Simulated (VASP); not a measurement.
# HfTeSe (P3m1) in VASP: single point with r2SCAN

Aim: the single point of HfTeSe with r2SCAN.

Everything below comes from runs of VASP 6.6.1. Logs are shortened: lines on timing, memory, paths and dates and some standing lists are left out, and cuts for length are marked.

## (1) The cell of the first run

Symmetry: P3m1, No. 156, trigonal system. The conventional cell has a = 3.884 Å, b = 3.884 Å, c = 6.770 Å, α = 90.00°, β = 90.00°, γ = 120.00°. Within 3.5 Å of Hf (site symmetry 3m) lie 3 Se at 2.67 Å and 3 Te at 2.89 Å. Within 4.2 Å of Te (site symmetry 3m) lie 3 Hf at 2.89 Å and 6 Te at 3.88 Å and 6 Se at 3.97 to 4.16 Å. Within 3.5 Å of Se (site symmetry 3m) lie 3 Hf at 2.67 Å.

## (2) Single point, r2SCAN

Input file POSCAR:

```
HfTeSe
1.0
    3.8840100000      0.0000000000      0.0000000000
   -1.9420100000      3.3636500000      0.0000000000
    0.0000000000      0.0000000000      6.7695800000
Hf Te Se
1 1 1
Direct
    0.0000000000      0.0000000000      0.9817700000
    0.6666666667      0.3333333333      0.2507200000
    0.3333333333      0.6666666667      0.7675200000
```

Input file INCAR.step1:

```
PREC = Accurate
ENCUT = 550
ISMEAR = 0
SIGMA = 0.01
LREAL = F
LASPH = T
NELM = 120
NBANDS = 18
GGA = PE
ALGO = Normal
EDIFF = 1E-5
LWAVE = T
LCHARG = F
GGA_COMPAT = F
```

Input file INCAR.step2:

```
PREC = Accurate
ENCUT = 550
EDIFF = 1E-6
ISMEAR = 0
SIGMA = 0.01
LREAL = F
LASPH = T
NELM = 120
ALGO = Normal
ISIF = 2
LWAVE = F
LCHARG = T
METAGGA = R2SCAN
LMIXTAU = T
LELF = T
LVHAR = T
NBANDS = 18
ISTART = 1
GGA_COMPAT = F
```

Input file KPOINTS:

```
regular mesh
0
Gamma
  6 6 3
```

Potentials or basis: VASP PAW PBE potentials, release 64 (Hf_pv, Te, Se).

Command:

```
$ cat potpaw_PBE.64/Hf_pv/POTCAR potpaw_PBE.64/Te/POTCAR potpaw_PBE.64/Se/POTCAR > POTCAR
$ cp INCAR.step1 INCAR
$ mpirun -np 1 vasp_std > vasp.out
$ cp INCAR.step2 INCAR
$ mpirun -np 1 vasp_std > vasp.out
```

OUTCAR:

```text
PREC = Accurate
   ENCUT = 550
   EDIFF = 1E-6
   ISMEAR = 0
   LREAL = F
   LASPH = T
   NELM = 120
   ISIF = 2
   METAGGA = R2SCAN
   ISTART = 1

 ion  position               nearest neighbor table
   1  0.000  0.000  0.982-   3 2.67   3 2.67   3 2.67   2 2.89   2 2.89   2 2.89
   2  0.667  0.333  0.251-   1 2.89   1 2.89   1 2.89
   3  0.333  0.667  0.768-   1 2.67   1 2.67   1 2.67

  LATTYP: Found a hexagonal cell.
 ALAT       =     3.8840100000
 C/A-ratio  =     1.7429357803

  Lattice vectors:

 A1 = (   3.8840100000,   0.0000000000,   0.0000000000)
 A2 = (  -1.9420100000,   3.3636500000,   0.0000000000)
 A3 = (   0.0000000000,   0.0000000000,   6.7695800000)

Analysis of symmetry for initial positions (statically):
=====================================================================
 Subroutine PRICEL returns:
 Original cell was already a primitive cell.

 Routine SETGRP: Setting up the symmetry group for a
 hexagonal supercell.

 Subroutine GETGRP returns: Found  6 space group operations
 (whereof  6 operations were pure point group operations)
 out of a pool of 24 trial point group operations.

The static configuration has the point symmetry C_3v.

Analysis of symmetry for dynamics (positions and initial velocities):
=====================================================================
 Subroutine PRICEL returns:
 Original cell was already a primitive cell.

 Routine SETGRP: Setting up the symmetry group for a
 hexagonal supercell.

 Subroutine GETGRP returns: Found  6 space group operations
 (whereof  6 operations were pure point group operations)
 out of a pool of 24 trial point group operations.

The dynamic configuration has the point symmetry C_3v.

 Subroutine INISYM returns: Found  6 space group operations
 (whereof  6 operations are pure point group operations),
 and found     1 'primitive' translations

----------------------------------------------------------------------------------------

                                     Primitive cell

  volume of cell :      88.4408

  direct lattice vectors                    reciprocal lattice vectors
     3.884010000  0.000000000  0.000000000     0.257465866  0.148648429  0.000000000
    -1.942010000  3.363650000  0.000000000     0.000000000  0.297296092  0.000000000
     0.000000000  0.000000000  6.769580000     0.000000000  0.000000000  0.147719652

  length of vectors
     3.884010000  3.884011349  6.769580000     0.297296195  0.297296092  0.147719652

  position of ions in fractional coordinates (direct lattice)
     0.000000000  0.000000000  0.981770000
     0.666666667  0.333333333  0.250720000
     0.333333333  0.666666667  0.767520000

  ion indices of the primitive-cell ions
   primitive index   ion index
                 1           1
                 2           2
                 3           3

----------------------------------------------------------------------------------------

 KPOINTS: regular mesh

Automatic generation of k-mesh.
 Grid dimensions read from file:
 generate k-points for:    6    6    3

 Generating k-lattice:

  Cartesian coordinates                     Fractional coordinates (reciprocal lattice)
     0.042910978  0.024774738  0.000000000     0.166666667  0.000000000  0.000000000
     0.000000000  0.049549349  0.000000000     0.000000000  0.166666667  0.000000000
     0.000000000  0.000000000  0.049239884     0.000000000  0.000000000  0.333333333

  Length of vectors
     0.049549366  0.049549349  0.049239884

  Shift w.r.t. Gamma in fractional coordinates (k-lattice)
     0.000000000  0.000000000  0.000000000

 Subroutine IBZKPT returns following result:
 ===========================================

 Found     17 irreducible k-points:

 Following reciprocal coordinates:
            Coordinates               Weight
  0.000000  0.000000  0.000000      1.000000
  0.166667  0.000000  0.000000      6.000000
  0.333333 -0.000000  0.000000      6.000000
  0.500000  0.000000  0.000000      3.000000
  0.166667  0.166667  0.000000      6.000000
  0.333333  0.166667  0.000000     12.000000
[... 9 lines left out ...]
 -0.166667  0.500000  0.333333     12.000000
  0.333333  0.333333  0.333333      4.000000
   k-points           NKPTS =     17   k-points in BZ     NKDIM =     17   number of bands    NBANDS=     18
   number of dos      NEDOS =    301   number of ions     NIONS =      3
   total plane-waves  NPLWV =  48600
   dimension x,y,z NGX =    30 NGY =   30 NGZ =   54
   dimension x,y,z NGXF=    60 NGYF=   60 NGZF=  108
   ions per type =               1   1   1
   NGX,Y,Z   is equivalent  to a cutoff of  12.84, 12.84, 13.26 a.u.
   NGXF,Y,Z  is equivalent  to a cutoff of  25.68, 25.68, 26.52 a.u.
 SYSTEM =  unknown system
   PREC   = accura    normal or accurate (medium, high low for compatibility)
   ISTART =      1    job   : 0-new  1-cont  2-samecut
   ICHARG =      0    charge: 1-file 2-atom 10-const
   ISPIN  =      1    spin polarized calculation?
   LNONCOLLINEAR =      F non collinear calculations
   LSORBIT =      F    spin-orbit coupling
   LASPH  =      T    aspherical Exc in radial PAW
   ENCUT  =  550.0 eV  40.42 Ry    6.36 a.u.   7.43  7.43 12.94*2*pi/ulx,y,z
   NELM   =    120;   NELMIN=  2; NELMDL=  0     # of ELM steps
   EDIFF  = 0.1E-05   stopping-criterion for ELM
   LREAL  =      F    real-space projection
   EDIFFG = 0.1E-04   stopping-criterion for IOM
   NSW    =      0    number of steps for IOM
   IBRION =     -1    ionic relax: 0-MD 1-quasi-New 2-CG
   NFREE  =      0    steps in history (QN), initial steepest desc. (CG)
   ISIF   =      2    stress and relaxation
   ISYM   =      2    0-nonsym 1-usesym 2-fastsym
   POTIM  = 0.5000    time-step for ionic-motion
   TEBEG  =    0.0;   TEEND  =   0.0 temperature during run
   PSTRESS=    0.0 pullay stress
   NELECT =      22.0000    total number of electrons
   NUPDOWN=      -1.0000    fix difference up-down
   EMIN   =  10.00;   EMAX   =-10.00  energy-range for DOS
   EFERMI =   0.00;   METHOD = LEGACY
   ISMEAR =     0;   SIGMA  =   0.01  broadening in eV -4-tet -1-fermi 0-gaus
   EFERMI_NEDOS =   21; number of points for ismear=-14 and -15
   IALGO  =     38    algorithm
   IMIX   =      4    mixing-type and parameters
     AMIX     =   0.40;   BMIX     =  1.00
     AMIX_MAG =   1.60;   BMIX_MAG =  1.00
  volume/ion in A,a.u.               =      29.48       198.94
  Fermi-wavevector in a.u.,A,eV,Ry     =   1.029591  1.945645 14.422962  1.060058
  Thomas-Fermi vector in A             =   2.163646
   LORBIT       =      0    0 simple, 1 ext, 2 COOP (PROOUT), +10 PAW based schemes
   METAGGA = R2SCAN    functional components
   LHFCALC =     F    Hartree Fock is set to
   AEXX    =    0.0000 exact exchange contribution
   IVDW    =     0    specifies the selected vdW correction
   LEPSILON=     F    determine dielectric tensor
   LRPA    =     F    only Hartree local field effects (RPA)
 non-spin polarized calculation
 Gauss-broadening in eV      SIGMA  =   0.01
  energy-cutoff  :      550.00
  volume of cell :       88.44
 maximum number of plane-waves:      2623
 NGX is ok and might be reduce to    30
   NGX = 15   NGY = 15   NGZ = 25

 number of electron      21.9999996 magnetization

 Free energy of the ion-electron system (eV)
  ---------------------------------------------------
  ext. energy  EPLUGINS =         0.00000000
  ---------------------------------------------------
  free energy    TOTEN  =       -88.66674420 eV

  energy without entropy =      -88.66674420  energy(sigma->0) =      -88.66674420

 E-fermi :   4.0697     XC(G=0):  -9.6388

 val. band max:        4.0065854662   @ k =   0.0000   0.0000   0.0000
 cond. band min:       4.2181673306   @ k =   0.5000   0.0000   0.3333
 fundamental gap:      0.2115818644
 Fermi energy:         4.0696790067

 k-point     1 :       0.0000    0.0000    0.0000
  band No.  band energies     occupation
      1     -29.0968      2.00000
      2     -29.0645      2.00000
      3     -29.0645      2.00000
      4     -10.2161      2.00000
      5      -7.7721      2.00000
      6      -1.4113      2.00000
[... 10 lines left out ...]
     17       8.3368      0.00000
     18       9.6131      0.00000

 k-point     2 :       0.1667    0.0000    0.0000
  band No.  band energies     occupation
      1     -29.0927      2.00000
      2     -29.0868      2.00000
      3     -29.0697      2.00000
      4     -10.0310      2.00000
      5      -7.6352      2.00000
      6      -1.0636      2.00000
[... 10 lines left out ...]
     17       9.3763      0.00000
     18      10.7613      0.00000

 k-point     3 :       0.3333   -0.0000    0.0000
  band No.  band energies     occupation
      1     -29.1339      2.00000
      2     -29.0816      2.00000
      3     -29.0802      2.00000
      4      -9.6674      2.00000
      5      -7.2430      2.00000
      6      -0.8417      2.00000
[... 10 lines left out ...]
     17       9.5334      0.00000
     18      10.3682      0.00000

 k-point     4 :       0.5000    0.0000    0.0000
  band No.  band energies     occupation
      1     -29.1566      2.00000
      2     -29.0854      2.00000
      3     -29.0766      2.00000
      4      -9.4954      2.00000
      5      -6.9423      2.00000
      6      -1.5694      2.00000
[... 10 lines left out ...]
     17       9.3417      0.00000
     18      10.3168      0.00000

 k-point     5 :       0.1667    0.1667    0.0000
  band No.  band energies     occupation
      1     -29.1180      2.00000
      2     -29.0853      2.00000
      3     -29.0808      2.00000
      4      -9.7568      2.00000
      5      -7.3627      2.00000
      6      -0.5299      2.00000
[... 10 lines left out ...]
     17      10.5751      0.00000
     18      10.6161      0.00000

 k-point     6 :       0.3333    0.1667    0.0000
  band No.  band energies     occupation
      1     -29.1447      2.00000
      2     -29.0975      2.00000
      3     -29.0766      2.00000
      4      -9.4960      2.00000
      5      -6.9543      2.00000
      6      -1.1270      2.00000
[... 10 lines left out ...]
     17       9.7235      0.00000
     18      10.9448      0.00000

 k-point     7 :       0.3333    0.3333    0.0000
  band No.  band energies     occupation
      1     -29.1313      2.00000
      2     -29.1247      2.00000
      3     -29.0743      2.00000
      4      -9.4144      2.00000
      5      -6.7807      2.00000
      6      -0.8494      2.00000
[... 10 lines left out ...]
     17       8.9624      0.00000
     18      12.4369      0.00000

 k-point     8 :       0.0000    0.0000    0.3333
  band No.  band energies     occupation
      1     -29.0969      2.00000
      2     -29.0645      2.00000
      3     -29.0645      2.00000
      4     -10.1736      2.00000
      5      -7.8908      2.00000
      6      -0.8021      2.00000
[... 10 lines left out ...]
     17       8.5756      0.00000
     18      10.3538      0.00000
[... 82 lines left out ...]
     17       9.1592      0.00000
     18      10.3544      0.00000

 k-point    13 :       0.5000    0.0000    0.3333
  band No.  band energies     occupation
      1     -29.1566      2.00000
      2     -29.0854      2.00000
      3     -29.0766      2.00000
      4      -9.4971      2.00000
      5      -6.9280      2.00000
      6      -1.6264      2.00000
[... 10 lines left out ...]
     17       9.2069      0.00000
     18       9.3953      0.00000

 k-point    14 :       0.1667    0.1667    0.3333
  band No.  band energies     occupation
      1     -29.1180      2.00000
      2     -29.0854      2.00000
      3     -29.0808      2.00000
      4      -9.7410      2.00000
      5      -7.4012      2.00000
      6      -0.5950      2.00000
[... 10 lines left out ...]
     17      10.3882      0.00000
     18      11.2847      0.00000

 k-point    15 :       0.3333    0.1667    0.3333
  band No.  band energies     occupation
      1     -29.1447      2.00000
      2     -29.0975      2.00000
      3     -29.0766      2.00000
      4      -9.4958      2.00000
      5      -6.9476      2.00000
      6      -1.2061      2.00000
[... 10 lines left out ...]
     17       9.5691      0.00000
     18      10.5436      0.00000

 k-point    16 :      -0.1667    0.5000    0.3333
  band No.  band energies     occupation
      1     -29.1447      2.00000
      2     -29.0975      2.00000
      3     -29.0766      2.00000
      4      -9.4938      2.00000
      5      -6.9565      2.00000
      6      -1.1485      2.00000
[... 10 lines left out ...]
     17       9.7267      0.00000
     18      10.4539      0.00000

 k-point    17 :       0.3333    0.3333    0.3333
  band No.  band energies     occupation
      1     -29.1313      2.00000
      2     -29.1247      2.00000
      3     -29.0743      2.00000
      4      -9.4144      2.00000
      5      -6.7809      2.00000
      6      -0.7188      2.00000
[... 10 lines left out ...]
     17       9.7385      0.00000
     18      11.2381      0.00000

------------------------ aborting loop because EDIFF is reached ----------------------------------------

  FORCE on cell =-STRESS in cart. coord.  units (eV):
  Direction    XX          YY          ZZ          XY          YZ          ZX
  --------------------------------------------------------------------------------------
  -------------------------------------------------------------------------------------
  Total        0.1779998      0.1779997     -0.0430765     -0.0000003     -0.0000000      0.0000000
  in kB        3.2246106      3.2246081     -0.7803653     -0.0000048     -0.0000000      0.0000000
  external PRESSURE =       1.8896178 kB  Pullay stress =       0.0000000 kB

 VOLUME and BASIS-vectors are now :
 -----------------------------------------------------------------------------
  energy-cutoff  :      550.00
  volume of cell :       88.44
      direct lattice vectors                 reciprocal lattice vectors
     3.884010000  0.000000000  0.000000000     0.257465866  0.148648429  0.000000000
    -1.942010000  3.363650000  0.000000000     0.000000000  0.297296092  0.000000000
     0.000000000  0.000000000  6.769580000     0.000000000  0.000000000  0.147719652

 POSITION                                       TOTAL-FORCE (eV/Angst)
 -----------------------------------------------------------------------------------
      0.00000      0.00000      6.64617        -0.000000      0.000000      0.017586
      1.94200      1.12122      1.69727         0.000000     -0.000000     -0.019544
     -0.00000      2.24243      5.19579        -0.000000     -0.000000      0.001958
 -----------------------------------------------------------------------------------
    total drift:                               -0.000016      0.000004      0.000457

  FREE ENERGIE OF THE ION-ELECTRON SYSTEM (eV)
  ---------------------------------------------------
  free  energy   TOTEN  =       -88.6667442012 eV

  energy  without entropy=      -88.6667442012  energy(sigma->0) =      -88.66674420
```

Wall time 2.8 min (1 thread of Intel Xeon (Emerald Rapids), shared host); peak memory 0.24 GiB.

What came out:

```
Free energy            : -88.6667 eV
Pressure               : 0.2 GPa
Largest force          : 0.020 eV/Å
Band gap on the k mesh : 0.21 eV (least direct gap 0.98 eV)
```

Forces on the atoms (eV/Å):
```
Hf   0.000  0.000  0.018
Te   0.000  0.000 -0.020
Se   0.000  0.000  0.002
```

Stress tensor (GPa, compression positive):
```
 0.32  0.00  0.00
 0.00  0.32  0.00
 0.00  0.00 -0.08
```

Caveat: semilocal functionals underestimate gaps, and a narrow one can read as zero; the PAW data sets were made with another functional, which shifts forces and pressure a little; spin-orbit coupling is left out, which moves the levels of the heavy elements.
